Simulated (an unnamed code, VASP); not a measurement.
# K2PdBr4 (P4/mmm) in two plane-wave programs, part 2 of 2

Wanted: the spread between two codes on one cell, functional and k mesh. The cell is taken from a series of runs on this material, whose earlier steps may have relaxed, scaled, displaced or heated it; both programs get it as it stands.

VASP 6.6.1 and the unnamed code.

So far: The structure; the unnamed code: single point, HSE06; VASP: single point, HSE06.

### 3. VASP: single point, HSE06 (continued)

Level of this step: HSE06; plane waves and PAW (K_sv, Pd, Br) (VASP).

Numbers of over 12 decimals in the logs are rounded to 6 here.

Parts of OUTCAR (step 3):

```text
ion  position               nearest neighbor table
   1  0.000  0.500  0.500-
   2  0.500  0.000  0.500-
   3  0.000  0.000  0.000-   4 2.44   5 2.44   6 2.44   7 2.44
   4  0.771  0.771  0.000-   3 2.44
   5  0.229  0.229  0.000-   3 2.44
   6  0.771  0.229  0.000-   3 2.44
   7  0.229  0.771  0.000-   3 2.44

  LATTYP: Found a simple tetragonal cell.
 ALAT       =     7.5141910600
 C/A-ratio  =     0.5831316445

 Subroutine GETGRP returns: Found 16 space group operations
 (whereof 16 operations were pure point group operations)

The static configuration has the point symmetry D_4h.

 Found      6 irreducible k-points:

   k-points           NKPTS =      6   k-points in BZ     NKDIM =     12   number of bands    NBANDS=     35

   dimension x,y,z NGX =    50 NGY =   50 NGZ =   30
   dimension x,y,z NGXF=   100 NGYF=  100 NGZF=   60

   ENCUT  =  400.0 eV  29.40 Ry    5.42 a.u.  12.25 12.25  7.15*2*pi/ulx,y,z

   NELECT =      56.0000    total number of electrons

 k-points in reciprocal lattice and weights: Automatic mesh
   0.00000000  0.00000000  0.00000000       0.083
   0.50000000  0.00000000  0.00000000       0.167
   0.50000000  0.50000000  0.00000000       0.083
   0.00000000  0.00000000  0.33333333       0.167
   0.50000000  0.00000000  0.33333333       0.333
   0.50000000  0.50000000  0.33333333       0.167

  exchange ACFDT corr.  =         0.00000000  see jH, gK, PRB 81, 115126

 average (electrostatic) potential at core
       1 -31.7947       2 -31.7947       3 -74.0312       4 -61.3906       5 -61.3906
       6 -61.3906       7 -61.3906

 E-fermi :  -1.4192

 k-point     1 :       0.0000    0.0000    0.0000
  band No.  band energies     occupation
    ...
     24      -2.1034      2.00000
     25      -2.1034      2.00000
     26      -1.7132      2.00000
     27      -1.5749      2.00000
     28      -1.5749      2.00000
     29       2.0836      0.00000
     30       3.6108      0.00000
     31       4.9881      0.00000
     32       6.3070      0.00000
     33       6.3070      0.00000
    ...

 k-point     2 :       0.5000    0.0000    0.0000
  band No.  band energies     occupation
    ...
     24      -2.2480      2.00000
     25      -2.0660      2.00000
     26      -2.0352      2.00000
     27      -1.6046      2.00000
     28      -1.5001      2.00000
     29       1.7357      0.00000
     30       4.7780      0.00000
     31       4.8163      0.00000
     32       6.0493      0.00000
     33       6.4774      0.00000
    ...

 k-point     3 :       0.5000    0.5000    0.0000
  band No.  band energies     occupation
    ...
     24      -2.3718      2.00000
     25      -2.3409      2.00000
     26      -1.9103      2.00000
     27      -1.5249      2.00000
     28      -1.5249      2.00000
     29       1.1797      0.00000
     30       5.5334      0.00000
     31       5.5335      0.00000
     32       5.6697      0.00000
     33       5.9570      0.00000
    ...

  Total        0.5588015      0.5588015      0.0312413      0.0000000      0.0000000      0.0000000
  in kB        3.6187191      3.6187191      0.2023140      0.0000000      0.0000000      0.0000000
  external PRESSURE =       2.4799174 kB  Pullay stress =       0.0000000 kB

  energy-cutoff  :      400.00
  volume of cell :      247.41
      direct lattice vectors                 reciprocal lattice vectors
     7.514191060  0.000000000  0.000000000     0.133081524  0.000000000  0.000000000
     0.000000000  7.514191060  0.000000000     0.000000000  0.133081524  0.000000000
     0.000000000  0.000000000  4.381762590     0.000000000  0.000000000  0.228218663

 POSITION                                       TOTAL-FORCE (eV/Angst)
 -----------------------------------------------------------------------------------
      0.00000      3.75710      2.19088         0.000000      0.000000      0.000000
      3.75710      0.00000      2.19088         0.000000      0.000000      0.000000
      0.00000      0.00000      0.00000         0.000000      0.000000      0.000000
      5.79194      5.79194      0.00000        -0.096078     -0.096078      0.000000
      1.72225      1.72225      0.00000         0.096078      0.096078      0.000000
      5.79194      1.72225      0.00000        -0.096078      0.096078      0.000000
      1.72225      5.79194      0.00000         0.096078     -0.096078     -0.000000
 -----------------------------------------------------------------------------------
    total drift:                                0.000001      0.000000     -0.000000

  FREE ENERGIE OF THE ION-ELECTRON SYSTEM (eV)
  ---------------------------------------------------
  free  energy   TOTEN  =       -26.7736193365 eV

  energy  without entropy=      -26.7736193365  energy(sigma->0) =      -26.77361934

 total charge
# of ion       s       p       d       tot
------------------------------------------
    1        1.955   5.618   0.015   7.588
    2        1.955   5.618   0.015   7.588
    3        0.499   0.465   8.560   9.524
    4        1.601   3.290   0.018   4.909
    5        1.601   3.290   0.018   4.909
    6        1.601   3.290   0.018   4.909
    7        1.601   3.290   0.018   4.909
--------------------------------------------------
tot         10.812  24.863   8.663  44.338

[... 3 further parts left out ...]
```

The run ends at a pressure of 0.25 GPa, with forces up to 0.14 eV/Å.

### 4. Comparison

Known differences besides the potentials themselves: exact exchange at q = 0 is treated differently, which shows on coarse meshes; VASP keeps PBE cores, the unnamed code makes them for the functional; fixed occupations in the unnamed code, narrow Gaussian smearing in VASP; the data sets hold 64 valence electrons in the unnamed code (on its default PAW (the set named soft_2) files) and 56 in VASP; the cutoff is 420 eV in the unnamed code and 400 eV in VASP; VASP takes a coarser grid for exact exchange (PRECFOCK = Fast). Total energies have different zeros and are not compared.

Compared:

```
              quantity  unnamed  VASP  difference
gap on the k mesh (eV)   2.706  2.680      +0.026
```

Forces (eV/Å; atoms numbered as in POSCAR):

```
atom        unnamed x, y, z           VASP x, y, z
  K1    0.000, 0.000, 0.000    0.000, 0.000, 0.000
  K2    0.000, 0.000, 0.000    0.000, 0.000, 0.000
 Pd3    0.000, 0.000, 0.000    0.000, 0.000, 0.000
 Br4  -0.093, -0.093, 0.000  -0.096, -0.096, 0.000
 Br5    0.093, 0.093, 0.000    0.096, 0.096, 0.000
 Br6   -0.093, 0.093, 0.000   -0.096, 0.096, 0.000
 Br7   0.093, -0.093, 0.000   0.096, -0.096, 0.000
```

The forces differ by 1.9 meV/Å r.m.s., which is 3.2 % of the r.m.s. force of 0.059 eV/Å (both taken over all components). A gap on the mesh is an upper bound, since the band edges may lie between its points.

### 5. Results

| Item | Value |
| --- | --- |
| r.m.s. force difference (single point, HSE06) | 1.9 meV/Å |

The r.m.s. force difference is 1.9 meV/Å (single point, HSE06), within the 12 meV/Å picked in this series as the mark of a large difference. The data sets hold unlike numbers of valence electrons (64 in the unnamed code and 56 in VASP), so part of the differences may come from the potentials. Such differences can come from data sets, numerical settings and the points named under the comparisons, not from the functional's error against experiment.

[Lines on the potential files, build, host, timing and source positions are cut from VASP's logs without a mark.]

[Logs are printed without paths, hosts, clocks, repeated set-up lines and the standing remarks that a program may print on its own settings, such as how far it seeks lower states.]

[Hosts, paths, dates, database ids (printed as entryN), source tags and the programs' standing remarks are cut or masked in the printed files.]

[VASP runs that did not converge can be left out without a line of their own.]
